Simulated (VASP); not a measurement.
# LaMg3 in VASP: a series of runs

Runs on LaMg3. Level: PBEsol. Tasks: single point.

All numbers are computed with VASP 6.6.1; they aren't measurements. Logs are shortened: lines on timing, memory, paths and dates and some standing lists are left out, and cuts for length are marked.

## Step 1: The cell of the first run

The structure is cubic, space group Pm-3m (No. 221). Conventional cell: a = 4.826 Å, b = 4.826 Å, c = 4.826 Å, α = 90.00°, β = 90.00°, γ = 90.00°. La (site symmetry m-3m) has 12 Mg at 3.41 Å within 4.5 Å. Mg (site symmetry 4/mmm) has 4 La at 3.41 Å and 8 Mg at 3.41 Å within 4.5 Å.

## Step 2: Single point, PBEsol

INCAR reads:

```
PREC = Accurate ; ENCUT = 520
EDIFF = 1E-7 ; ISMEAR = 1
SIGMA = 0.05 ; LREAL = False
LASPH = True ; NELM = 100
ALGO = Normal ; ISIF = 2
LWAVE = False ; LCHARG = False
GGA = PS ; NBANDS = 16
```

KPOINTS reads:

```
regular mesh
0
Gamma
  5 5 5
```

POSCAR reads:

```
LaMg3
1.0
    4.8263130000      0.0000000000      0.0000000000
    0.0000000000      4.8263130000      0.0000000000
    0.0000000000      0.0000000000      4.8263130000
La Mg
1 3
Direct
    0.0000000000      0.0000000000      0.0000000000
    0.5000000000      0.5000000000      0.0000000000
    0.5000000000      0.0000000000      0.5000000000
    0.0000000000      0.5000000000      0.5000000000
```

Potentials or basis: VASP PAW PBE potentials, release 64 (La, Mg).

Run with:

```sh
cat potpaw_PBE.64/La/POTCAR potpaw_PBE.64/Mg/POTCAR > POTCAR
mpirun -np 1 vasp_std > vasp.out
```

OUTCAR:

```text
PREC = Accurate
   ENCUT = 520
   EDIFF = 1E-7
   ISMEAR = 1
   LREAL = False
   LASPH = True
   NELM = 100
   ISIF = 2
   GGA = PS

 ion  position               nearest neighbor table
   1  0.000  0.000  0.000-   2 3.41   3 3.41   4 3.41   3 3.41   4 3.41   2 3.41   4 3.41   4 3.41
                             2 3.41   3 3.41   3 3.41   2 3.41
   2  0.500  0.500  0.000-   1 3.41   3 3.41   4 3.41   3 3.41   4 3.41   1 3.41   3 3.41   3 3.41
                             1 3.41   4 3.41   4 3.41   1 3.41
   3  0.500  0.000  0.500-   1 3.41   2 3.41   4 3.41   1 3.41   2 3.41   2 3.41   4 3.41   2 3.41
                             1 3.41   4 3.41   1 3.41   4 3.41
   4  0.000  0.500  0.500-   1 3.41   2 3.41   3 3.41   1 3.41   2 3.41   1 3.41   3 3.41   1 3.41
                             2 3.41   3 3.41   2 3.41   3 3.41

  LATTYP: Found a simple cubic cell.
 ALAT       =     4.8263130000

  Lattice vectors:

 A1 = (   4.8263130000,   0.0000000000,   0.0000000000)
 A2 = (   0.0000000000,   4.8263130000,   0.0000000000)
 A3 = (   0.0000000000,   0.0000000000,   4.8263130000)

Analysis of symmetry for initial positions (statically):
=====================================================================
 Subroutine PRICEL returns:
 Original cell was already a primitive cell.

 Routine SETGRP: Setting up the symmetry group for a
 simple cubic supercell.

 Subroutine GETGRP returns: Found 48 space group operations
 (whereof 48 operations were pure point group operations)
 out of a pool of 48 trial point group operations.

The static configuration has the point symmetry O_h .

Analysis of symmetry for dynamics (positions and initial velocities):
=====================================================================
 Subroutine PRICEL returns:
 Original cell was already a primitive cell.

 Routine SETGRP: Setting up the symmetry group for a
 simple cubic supercell.

 Subroutine GETGRP returns: Found 48 space group operations
 (whereof 48 operations were pure point group operations)
 out of a pool of 48 trial point group operations.

The dynamic configuration has the point symmetry O_h .

 Subroutine INISYM returns: Found 48 space group operations
 (whereof 48 operations are pure point group operations),
 and found     1 'primitive' translations

----------------------------------------------------------------------------------------

                                     Primitive cell

  volume of cell :     112.4207

  direct lattice vectors                    reciprocal lattice vectors
     4.826313000  0.000000000  0.000000000     0.207197503  0.000000000  0.000000000
     0.000000000  4.826313000  0.000000000     0.000000000  0.207197503  0.000000000
     0.000000000  0.000000000  4.826313000     0.000000000  0.000000000  0.207197503

  length of vectors
     4.826313000  4.826313000  4.826313000     0.207197503  0.207197503  0.207197503

  position of ions in fractional coordinates (direct lattice)
     0.000000000  0.000000000  0.000000000
     0.500000000  0.500000000  0.000000000
     0.500000000  0.000000000  0.500000000
     0.000000000  0.500000000  0.500000000

  ion indices of the primitive-cell ions
   primitive index   ion index
                 1           1
                 2           2
                 3           3
                 4           4

----------------------------------------------------------------------------------------

 KPOINTS: regular mesh

Automatic generation of k-mesh.
 Grid dimensions read from file:
 generate k-points for:    5    5    5

 Generating k-lattice:

  Cartesian coordinates                     Fractional coordinates (reciprocal lattice)
     0.041439501  0.000000000  0.000000000     0.200000000  0.000000000  0.000000000
     0.000000000  0.041439501  0.000000000     0.000000000  0.200000000  0.000000000
     0.000000000  0.000000000  0.041439501     0.000000000  0.000000000  0.200000000

  Length of vectors
     0.041439501  0.041439501  0.041439501

  Shift w.r.t. Gamma in fractional coordinates (k-lattice)
     0.000000000  0.000000000  0.000000000

 Subroutine IBZKPT returns following result:
 ===========================================

 Found     10 irreducible k-points:

 Following reciprocal coordinates:
            Coordinates               Weight
  0.000000  0.000000  0.000000      1.000000
  0.200000  0.000000  0.000000      6.000000
  0.400000  0.000000  0.000000      6.000000
  0.200000  0.200000  0.000000     12.000000
  0.400000  0.200000  0.000000     24.000000
  0.400000  0.400000  0.000000     12.000000
  0.200000  0.200000  0.200000      8.000000
  0.400000  0.200000  0.200000     24.000000
  0.400000  0.400000  0.200000     24.000000
  0.400000  0.400000  0.400000      8.000000
   k-points           NKPTS =     10   k-points in BZ     NKDIM =     10   number of bands    NBANDS=     16
   number of dos      NEDOS =    301   number of ions     NIONS =      4
   total plane-waves  NPLWV =  46656
   dimension x,y,z NGX =    36 NGY =   36 NGZ =   36
   dimension x,y,z NGXF=    72 NGYF=   72 NGZF=   72
   ions per type =               1   3
   NGX,Y,Z   is equivalent  to a cutoff of  12.40, 12.40, 12.40 a.u.
   NGXF,Y,Z  is equivalent  to a cutoff of  24.80, 24.80, 24.80 a.u.
 SYSTEM =  unknown system
   PREC   = accura    normal or accurate (medium, high low for compatibility)
   ISTART =      0    job   : 0-new  1-cont  2-samecut
   ICHARG =      2    charge: 1-file 2-atom 10-const
   ISPIN  =      1    spin polarized calculation?
   LNONCOLLINEAR =      F non collinear calculations
   LSORBIT =      F    spin-orbit coupling
   LASPH  =      T    aspherical Exc in radial PAW
   ENCUT  =  520.0 eV  38.22 Ry    6.18 a.u.   8.97  8.97  8.97*2*pi/ulx,y,z
   NELM   =    100;   NELMIN=  2; NELMDL= -5     # of ELM steps
   EDIFF  = 0.1E-06   stopping-criterion for ELM
   LREAL  =      F    real-space projection
   EDIFFG = 0.1E-05   stopping-criterion for IOM
   NSW    =      0    number of steps for IOM
   IBRION =     -1    ionic relax: 0-MD 1-quasi-New 2-CG
   NFREE  =      0    steps in history (QN), initial steepest desc. (CG)
   ISIF   =      2    stress and relaxation
   ISYM   =      2    0-nonsym 1-usesym 2-fastsym
   POTIM  = 0.5000    time-step for ionic-motion
   TEBEG  =    0.0;   TEEND  =   0.0 temperature during run
   PSTRESS=    0.0 pullay stress
   NELECT =      17.0000    total number of electrons
   NUPDOWN=      -1.0000    fix difference up-down
   EMIN   =  10.00;   EMAX   =-10.00  energy-range for DOS
   EFERMI =   0.00;   METHOD = LEGACY
   ISMEAR =     1;   SIGMA  =   0.05  broadening in eV -4-tet -1-fermi 0-gaus
   EFERMI_NEDOS =   21; number of points for ismear=-14 and -15
   IALGO  =     38    algorithm
   IMIX   =      4    mixing-type and parameters
     AMIX     =   0.40;   BMIX     =  1.00
     AMIX_MAG =   1.60;   BMIX_MAG =  1.00
  volume/ion in A,a.u.               =      28.11       189.66
  Fermi-wavevector in a.u.,A,eV,Ry     =   0.872186  1.648192 10.350060  0.760708
  Thomas-Fermi vector in A             =   1.991399
   LORBIT       =      0    0 simple, 1 ext, 2 COOP (PROOUT), +10 PAW based schemes
   GGA     = PS    functional components
   LHFCALC =     F    Hartree Fock is set to
   AEXX    =    0.0000 exact exchange contribution
   IVDW    =     0    specifies the selected vdW correction
   LEPSILON=     F    determine dielectric tensor
   LRPA    =     F    only Hartree local field effects (RPA)
 non-spin polarized calculation
 Methfessel and Paxton  Order N= 1 SIGMA  =   0.05
  energy-cutoff  :      520.00
  volume of cell :      112.42
 maximum number of plane-waves:      3043
 NGX is ok and might be reduce to    36
   NGX = 17   NGY = 17   NGZ = 17

 number of electron      16.9999996 magnetization

 Free energy of the ion-electron system (eV)
  ---------------------------------------------------
  ext. energy  EPLUGINS =         0.00000000
  ---------------------------------------------------
  free energy    TOTEN  =       -10.63177307 eV

  energy without entropy =      -10.63015226  energy(sigma->0) =      -10.63123280

 E-fermi :   3.7664     XC(G=0):  -8.7258

 val. band max:        3.6559856788   @ k =   0.4000   0.4000   0.2000
 cond. band min:       3.7774848072   @ k =   0.4000   0.2000   0.0000
 fundamental gap:      0.1214991283
 Fermi energy:         3.7663609621

 k-point     1 :       0.0000    0.0000    0.0000
  band No.  band energies     occupation
      1     -28.9980      2.00000
      2     -12.6786      2.00000
      3     -12.6786      2.00000
      4     -12.6786      2.00000
      5      -1.7201      2.00000
      6       2.6135      2.00000
[... 8 lines left out ...]
     15       5.5031      0.00000
     16       5.5031      0.00000

 k-point     2 :       0.2000    0.0000    0.0000
  band No.  band energies     occupation
      1     -28.9970      2.00000
      2     -12.7111      2.00000
      3     -12.6760      2.00000
      4     -12.6760      2.00000
      5      -1.4096      2.00000
      6       2.0682      2.00000
[... 8 lines left out ...]
     15       5.6881      0.00000
     16       5.6885      0.00000

 k-point     3 :       0.4000    0.0000    0.0000
  band No.  band energies     occupation
      1     -28.9953      2.00000
      2     -12.7628      2.00000
      3     -12.6718      2.00000
      4     -12.6718      2.00000
      5      -0.5466      2.00000
      6       0.7196      2.00000
[... 8 lines left out ...]
     15       5.7190      0.00000
     16       5.7190      0.00000
[... 96 lines left out ...]
 k-point     9 :       0.4000    0.4000    0.2000
  band No.  band energies     occupation
      1     -28.9919      2.00000
      2     -12.7472      2.00000
      3     -12.7461      2.00000
      4     -12.6938      2.00000
      5       0.4285      2.00000
      6       1.6028      2.00000
[... 8 lines left out ...]
     15       5.6854      0.00000
     16       5.6864      0.00000

 k-point    10 :       0.4000    0.4000    0.4000
  band No.  band energies     occupation
      1     -28.9904      2.00000
      2     -12.7407      2.00000
      3     -12.7391      2.00000
      4     -12.7391      2.00000
      5       0.9363      2.00000
      6       1.6697      2.00000
[... 8 lines left out ...]
     15       5.7046      0.00000
     16       5.7090      0.00000

------------------------ aborting loop because EDIFF is reached ----------------------------------------

  FORCE on cell =-STRESS in cart. coord.  units (eV):
  Direction    XX          YY          ZZ          XY          YZ          ZX
  --------------------------------------------------------------------------------------
  -------------------------------------------------------------------------------------
  Total       -0.8323069     -0.8323069     -0.8323069      0.0000000     -0.0000000      0.0000000
  in kB      -11.8617188    -11.8617188    -11.8617188      0.0000000     -0.0000000      0.0000000
  external PRESSURE =     -11.8617188 kB  Pullay stress =       0.0000000 kB

 VOLUME and BASIS-vectors are now :
 -----------------------------------------------------------------------------
  energy-cutoff  :      520.00
  volume of cell :      112.42
      direct lattice vectors                 reciprocal lattice vectors
     4.826313000  0.000000000  0.000000000     0.207197503  0.000000000  0.000000000
     0.000000000  4.826313000  0.000000000     0.000000000  0.207197503  0.000000000
     0.000000000  0.000000000  4.826313000     0.000000000  0.000000000  0.207197503

 POSITION                                       TOTAL-FORCE (eV/Angst)
 -----------------------------------------------------------------------------------
      0.00000      0.00000      0.00000         0.000000      0.000000      0.000000
      2.41316      2.41316      0.00000         0.000000      0.000000      0.000000
      2.41316      0.00000      2.41316         0.000000      0.000000      0.000000
      0.00000      2.41316      2.41316         0.000000      0.000000      0.000000
 -----------------------------------------------------------------------------------
    total drift:                                0.000000     -0.000000     -0.000000

  FREE ENERGIE OF THE ION-ELECTRON SYSTEM (eV)
  ---------------------------------------------------
  free  energy   TOTEN  =       -10.6317730742 eV

  energy  without entropy=      -10.6301522632  energy(sigma->0) =      -10.63123280
```

Run time: 18 s. Hardware: 1 thread of Intel Xeon Platinum 8488C (Sapphire Rapids), shared host; peak memory 0.21 GiB.

What came out:

* Free energy: -10.6318 eV
* Pressure: -1.2 GPa
* Band gap on the k mesh: zero (an odd number of electrons rules out a gap without spin polarisation)

Caveat: the PAW data sets were made with another functional, which shifts forces and pressure a little; spin-orbit coupling is left out, which moves the levels of the heavy elements.

[end of part 1 of 2]

The gap in the log of VASP goes by the Fermi energy; the results here count the filled bands.